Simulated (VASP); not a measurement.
# InAg (Pm-3m) in VASP: single point with LDA

Aim: the single point of InAg with LDA.

Everything below comes from runs of VASP 6.6.1. Logs are shortened: lines on timing, memory, paths and dates and some standing lists are left out, and cuts for length are marked.

### 1 The cell of the first run

The structure is cubic, space group Pm-3m (No. 221). The conventional cell has a = 3.365 Å, b = 3.365 Å, c = 3.365 Å, α = 90.00°, β = 90.00°, γ = 90.00°. Within 3.8 Å of In (site symmetry m-3m) lie 8 Ag at 2.91 Å and 6 In at 3.37 Å. Within 3.8 Å of Ag (site symmetry m-3m) lie 8 In at 2.91 Å and 6 Ag at 3.37 Å.

### 2 Single point, LDA (strained)

The input, INCAR:

```
SYSTEM = InAg
ALGO = Normal
EDIFF = 1E-6
ENCUT = 500
GGA_COMPAT = .False.
ISIF = 2
ISMEAR = 0
LASPH = .True.
LCHARG = .True.
LELF = .True.
LREAL = .False.
LVHAR = .True.
LWAVE = .False.
NBANDS = 19
NELM = 120
PREC = Accurate
SIGMA = 0.1
```

The input, KPOINTS:

```
k-points
0
Gamma
  12 12 12
  0 0 0
```

The input, POSCAR:

```
InAg
1.0
    3.3651759860      0.0000000000      0.0000000000
    0.0000000000      3.3651759860      0.0000000000
    0.0000000000      0.0000000000      3.3651759860
In Ag
1 1
Direct
    0.5000000000      0.5000000000      0.5000000000
    0.0000000000      0.0000000000      0.0000000000
```

Potentials or basis: VASP PAW LDA potentials, release 64 (In_d, Ag).

Run with:

```console
$ cat potpaw_LDA.64/In_d/POTCAR potpaw_LDA.64/Ag/POTCAR > POTCAR
$ mpirun -np 1 vasp_std > vasp.out
```

OUTCAR:

```text
SYSTEM = InAg
   EDIFF = 1E-6
   ENCUT = 500
   ISIF = 2
   ISMEAR = 0
   LASPH = .True.
   LREAL = .False.
   NELM = 120
   PREC = Accurate

 ion  position               nearest neighbor table
   1  0.500  0.500  0.500-   2 2.91   2 2.91   2 2.91   2 2.91   2 2.91   2 2.91   2 2.91   2 2.91

   2  0.000  0.000  0.000-   1 2.91   1 2.91   1 2.91   1 2.91   1 2.91   1 2.91   1 2.91   1 2.91

  LATTYP: Found a simple cubic cell.
 ALAT       =     3.3651759860

  Lattice vectors:

 A1 = (   3.3651759860,   0.0000000000,   0.0000000000)
 A2 = (   0.0000000000,   3.3651759860,   0.0000000000)
 A3 = (   0.0000000000,   0.0000000000,   3.3651759860)

Analysis of symmetry for initial positions (statically):
=====================================================================
 Subroutine PRICEL returns:
 Original cell was already a primitive cell.

 Routine SETGRP: Setting up the symmetry group for a
 simple cubic supercell.

 Subroutine GETGRP returns: Found 48 space group operations
 (whereof 48 operations were pure point group operations)
 out of a pool of 48 trial point group operations.

The static configuration has the point symmetry O_h .

Analysis of symmetry for dynamics (positions and initial velocities):
=====================================================================
 Subroutine PRICEL returns:
 Original cell was already a primitive cell.

 Routine SETGRP: Setting up the symmetry group for a
 simple cubic supercell.

 Subroutine GETGRP returns: Found 48 space group operations
 (whereof 48 operations were pure point group operations)
 out of a pool of 48 trial point group operations.

The dynamic configuration has the point symmetry O_h .

 Subroutine INISYM returns: Found 48 space group operations
 (whereof 48 operations are pure point group operations),
 and found     1 'primitive' translations

----------------------------------------------------------------------------------------

                                     Primitive cell

  volume of cell :      38.1086

  direct lattice vectors                    reciprocal lattice vectors
     3.365175986  0.000000000  0.000000000     0.297161279  0.000000000  0.000000000
     0.000000000  3.365175986  0.000000000     0.000000000  0.297161279  0.000000000
     0.000000000  0.000000000  3.365175986     0.000000000  0.000000000  0.297161279

  length of vectors
     3.365175986  3.365175986  3.365175986     0.297161279  0.297161279  0.297161279

  position of ions in fractional coordinates (direct lattice)
     0.500000000  0.500000000  0.500000000
     0.000000000  0.000000000  0.000000000

  ion indices of the primitive-cell ions
   primitive index   ion index
                 1           1
                 2           2

----------------------------------------------------------------------------------------

 KPOINTS: k-points

Automatic generation of k-mesh.
 Grid dimensions read from file:
 generate k-points for:   12   12   12

 Generating k-lattice:

  Cartesian coordinates                     Fractional coordinates (reciprocal lattice)
     0.024763440  0.000000000  0.000000000     0.083333333  0.000000000  0.000000000
     0.000000000  0.024763440  0.000000000     0.000000000  0.083333333  0.000000000
     0.000000000  0.000000000  0.024763440     0.000000000  0.000000000  0.083333333

  Length of vectors
     0.024763440  0.024763440  0.024763440

  Shift w.r.t. Gamma in fractional coordinates (k-lattice)
     0.000000000  0.000000000  0.000000000

 Subroutine IBZKPT returns following result:
 ===========================================

 Found     84 irreducible k-points:

 Following reciprocal coordinates:
            Coordinates               Weight
  0.000000  0.000000  0.000000      1.000000
  0.083333  0.000000  0.000000      6.000000
  0.166667  0.000000  0.000000      6.000000
  0.250000  0.000000  0.000000      6.000000
  0.333333  0.000000  0.000000      6.000000
  0.416667  0.000000  0.000000      6.000000
[... 16 lines left out ...]
  0.333333  0.333333  0.000000     12.000000
  0.416667  0.333333  0.000000     24.000000
 [... further k-points ...]
   k-points           NKPTS =     84   k-points in BZ     NKDIM =     84   number of bands    NBANDS=     19
   number of dos      NEDOS =    301   number of ions     NIONS =      2
   total plane-waves  NPLWV =  21952
   dimension x,y,z NGX =    28 NGY =   28 NGZ =   28
   dimension x,y,z NGXF=    56 NGYF=   56 NGZF=   56
   ions per type =               1   1
   NGX,Y,Z   is equivalent  to a cutoff of  13.83, 13.83, 13.83 a.u.
   NGXF,Y,Z  is equivalent  to a cutoff of  27.67, 27.67, 27.67 a.u.
 SYSTEM =  InAg
   PREC   = accura    normal or accurate (medium, high low for compatibility)
   ISTART =      0    job   : 0-new  1-cont  2-samecut
   ICHARG =      2    charge: 1-file 2-atom 10-const
   ISPIN  =      1    spin polarized calculation?
   LNONCOLLINEAR =      F non collinear calculations
   LSORBIT =      F    spin-orbit coupling
   LASPH  =      T    aspherical Exc in radial PAW
   ENCUT  =  500.0 eV  36.75 Ry    6.06 a.u.   6.14  6.14  6.14*2*pi/ulx,y,z
   NELM   =    120;   NELMIN=  2; NELMDL= -5     # of ELM steps
   EDIFF  = 0.1E-05   stopping-criterion for ELM
   LREAL  =      F    real-space projection
   EDIFFG = 0.1E-04   stopping-criterion for IOM
   NSW    =      0    number of steps for IOM
   IBRION =     -1    ionic relax: 0-MD 1-quasi-New 2-CG
   NFREE  =      0    steps in history (QN), initial steepest desc. (CG)
   ISIF   =      2    stress and relaxation
   ISYM   =      2    0-nonsym 1-usesym 2-fastsym
   POTIM  = 0.5000    time-step for ionic-motion
   TEBEG  =    0.0;   TEEND  =   0.0 temperature during run
   PSTRESS=    0.0 pullay stress
   NELECT =      24.0000    total number of electrons
   NUPDOWN=      -1.0000    fix difference up-down
   EMIN   =  10.00;   EMAX   =-10.00  energy-range for DOS
   EFERMI =   0.00;   METHOD = LEGACY
   ISMEAR =     0;   SIGMA  =   0.10  broadening in eV -4-tet -1-fermi 0-gaus
   EFERMI_NEDOS =   21; number of points for ismear=-14 and -15
   IALGO  =     38    algorithm
   IMIX   =      4    mixing-type and parameters
     AMIX     =   0.40;   BMIX     =  1.00
     AMIX_MAG =   1.60;   BMIX_MAG =  1.00
  volume/ion in A,a.u.               =      19.05       128.58
  Fermi-wavevector in a.u.,A,eV,Ry     =   1.403258  2.651773 26.791673  1.969132
  Thomas-Fermi vector in A             =   2.525938
   LORBIT       =      0    0 simple, 1 ext, 2 COOP (PROOUT), +10 PAW based schemes
   GGA     = CA    functional components
   LHFCALC =     F    Hartree Fock is set to
   AEXX    =    0.0000 exact exchange contribution
   IVDW    =     0    specifies the selected vdW correction
   LEPSILON=     F    determine dielectric tensor
   LRPA    =     F    only Hartree local field effects (RPA)
 non-spin polarized calculation
 Gauss-broadening in eV      SIGMA  =   0.10
  energy-cutoff  :      500.00
  volume of cell :       38.11
 maximum number of plane-waves:       992
 NGX is ok and might be reduce to    28
   NGX = 13   NGY = 13   NGZ = 13

 number of electron      23.9999994 magnetization

 Free energy of the ion-electron system (eV)
  ---------------------------------------------------
  ext. energy  EPLUGINS =         0.00000000
  ---------------------------------------------------
  free energy    TOTEN  =        -6.92570683 eV

  energy without entropy =       -6.92106891  energy(sigma->0) =       -6.92338787

 E-fermi :   9.5862     XC(G=0): -12.0536

 val. band max:        9.5732672367   @ k =   0.3333   0.3333   0.1667
 cond. band min:       9.6005833993   @ k =   0.3333   0.3333   0.2500
 fundamental gap:      0.0273161626
 Fermi energy:         9.5862416645

 k-point     1 :       0.0000    0.0000    0.0000
  band No.  band energies     occupation
      1      -5.4353      2.00000
      2      -5.4353      2.00000
      3      -5.1092      2.00000
      4      -5.1092      2.00000
      5      -5.1092      2.00000
      6      -0.7038      2.00000
[... 11 lines left out ...]
     18      24.7563      0.00000
     19      24.7563      0.00000

 k-point     2 :       0.0833    0.0000    0.0000
  band No.  band energies     occupation
      1      -5.4322      2.00000
      2      -5.4158      2.00000
      3      -5.1153      2.00000
      4      -5.1153      2.00000
      5      -5.1073      2.00000
      6      -0.6014      2.00000
[... 11 lines left out ...]
     18      24.3502      0.00000
     19      24.7020      0.00000

 k-point     3 :       0.1667    0.0000    0.0000
  band No.  band energies     occupation
      1      -5.4236      2.00000
      2      -5.3626      2.00000
      3      -5.1319      2.00000
      4      -5.1319      2.00000
      5      -5.1022      2.00000
      6      -0.2951      2.00000
[... 11 lines left out ...]
     18      23.5031      0.00000
     19      24.0614      0.00000

 k-point     4 :       0.2500    0.0000    0.0000
  band No.  band energies     occupation
      1      -5.4118      2.00000
      2      -5.2903      2.00000
      3      -5.1545      2.00000
      4      -5.1545      2.00000
      5      -5.0952      2.00000
      6       0.2104      2.00000
[... 11 lines left out ...]
     18      22.6474      0.00000
     19      22.6475      0.00000

 k-point     5 :       0.3333    0.0000    0.0000
  band No.  band energies     occupation
      1      -5.3999      2.00000
      2      -5.2183      2.00000
      3      -5.1769      2.00000
      4      -5.1769      2.00000
      5      -5.0882      2.00000
      6       0.9017      2.00000
[... 11 lines left out ...]
     18      21.0512      0.00000
     19      21.3255      0.00000
[... 334 lines left out ...]
      2      -5.2971      2.00000
      3      -5.2048      2.00000
      4      -5.1530      2.00000
      5      -5.0778      2.00000
      6       2.1445      2.00000
[... 11 lines left out ...]
     18      20.4546      0.00000
     19      24.2298      0.00000

 k-point    22 :       0.5000    0.2500    0.0000
  band No.  band energies     occupation
      1      -5.3132      2.00000
      2      -5.3074      2.00000
      3      -5.2118      2.00000
      4      -5.1537      2.00000
      5      -5.0588      2.00000
      6       2.4003      2.00000
[... 11 lines left out ...]
     18      20.1067      0.00000
     19      24.3880      0.00000

 k-point    23 :       0.3333    0.3333    0.0000
  band No.  band energies     occupation
      1      -5.3175      2.00000
      2      -5.3036      2.00000
      3      -5.1951      2.00000
      4      -5.1771      2.00000
      5      -5.0667      2.00000
      6       1.9853      2.00000
[... 11 lines left out ...]
     18      21.0053      0.00000
     19      24.5682      0.00000

 k-point    24 :       0.4167    0.3333    0.0000
  band No.  band energies     occupation
      1      -5.3477      2.00000
      2      -5.2951      2.00000
      3      -5.2107      2.00000
      4      -5.1872      2.00000
      5      -5.0173      2.00000
      6       2.2651      2.00000
[... 11 lines left out ...]
     18      20.4439      0.00000
     19      24.6001      0.00000

 [... further k-points ...]

------------------------ aborting loop because EDIFF is reached ----------------------------------------

  FORCE on cell =-STRESS in cart. coord.  units (eV):
  Direction    XX          YY          ZZ          XY          YZ          ZX
  --------------------------------------------------------------------------------------
  -------------------------------------------------------------------------------------
  Total        0.2809098      0.2809098      0.2809098     -0.0000000      0.0000000     -0.0000000
  in kB       11.8101165     11.8101165     11.8101165     -0.0000000      0.0000000     -0.0000000
  external PRESSURE =      11.8101165 kB  Pullay stress =       0.0000000 kB

 VOLUME and BASIS-vectors are now :
 -----------------------------------------------------------------------------
  energy-cutoff  :      500.00
  volume of cell :       38.11
      direct lattice vectors                 reciprocal lattice vectors
     3.365175986  0.000000000  0.000000000     0.297161279  0.000000000  0.000000000
     0.000000000  3.365175986  0.000000000     0.000000000  0.297161279  0.000000000
     0.000000000  0.000000000  3.365175986     0.000000000  0.000000000  0.297161279

 POSITION                                       TOTAL-FORCE (eV/Angst)
 -----------------------------------------------------------------------------------
      1.68259      1.68259      1.68259         0.000000      0.000000      0.000000
      0.00000      0.00000      0.00000         0.000000      0.000000      0.000000
 -----------------------------------------------------------------------------------
    total drift:                                0.000000      0.000000      0.000000

  FREE ENERGIE OF THE ION-ELECTRON SYSTEM (eV)
  ---------------------------------------------------
  free  energy   TOTEN  =        -6.9257068290 eV

  energy  without entropy=       -6.9210689093  energy(sigma->0) =       -6.92338787
```

Wall time 37 s (1 thread of Intel Xeon (Emerald Rapids), shared host); peak memory 0.18 GiB.

What came out:

| Item | Value |
| --- | --- |
| Free energy | -6.9257 eV |
| Pressure | 1.2 GPa |
| Band gap on the k mesh | zero (bands 12 and 13 overlap by 4.17 eV) |

Caveat: the cell differs from its parent crystal (strained); spin-orbit coupling is left out, which moves the levels of the heavy elements.

The gap in the log of VASP goes by the Fermi energy; the results here count the filled bands.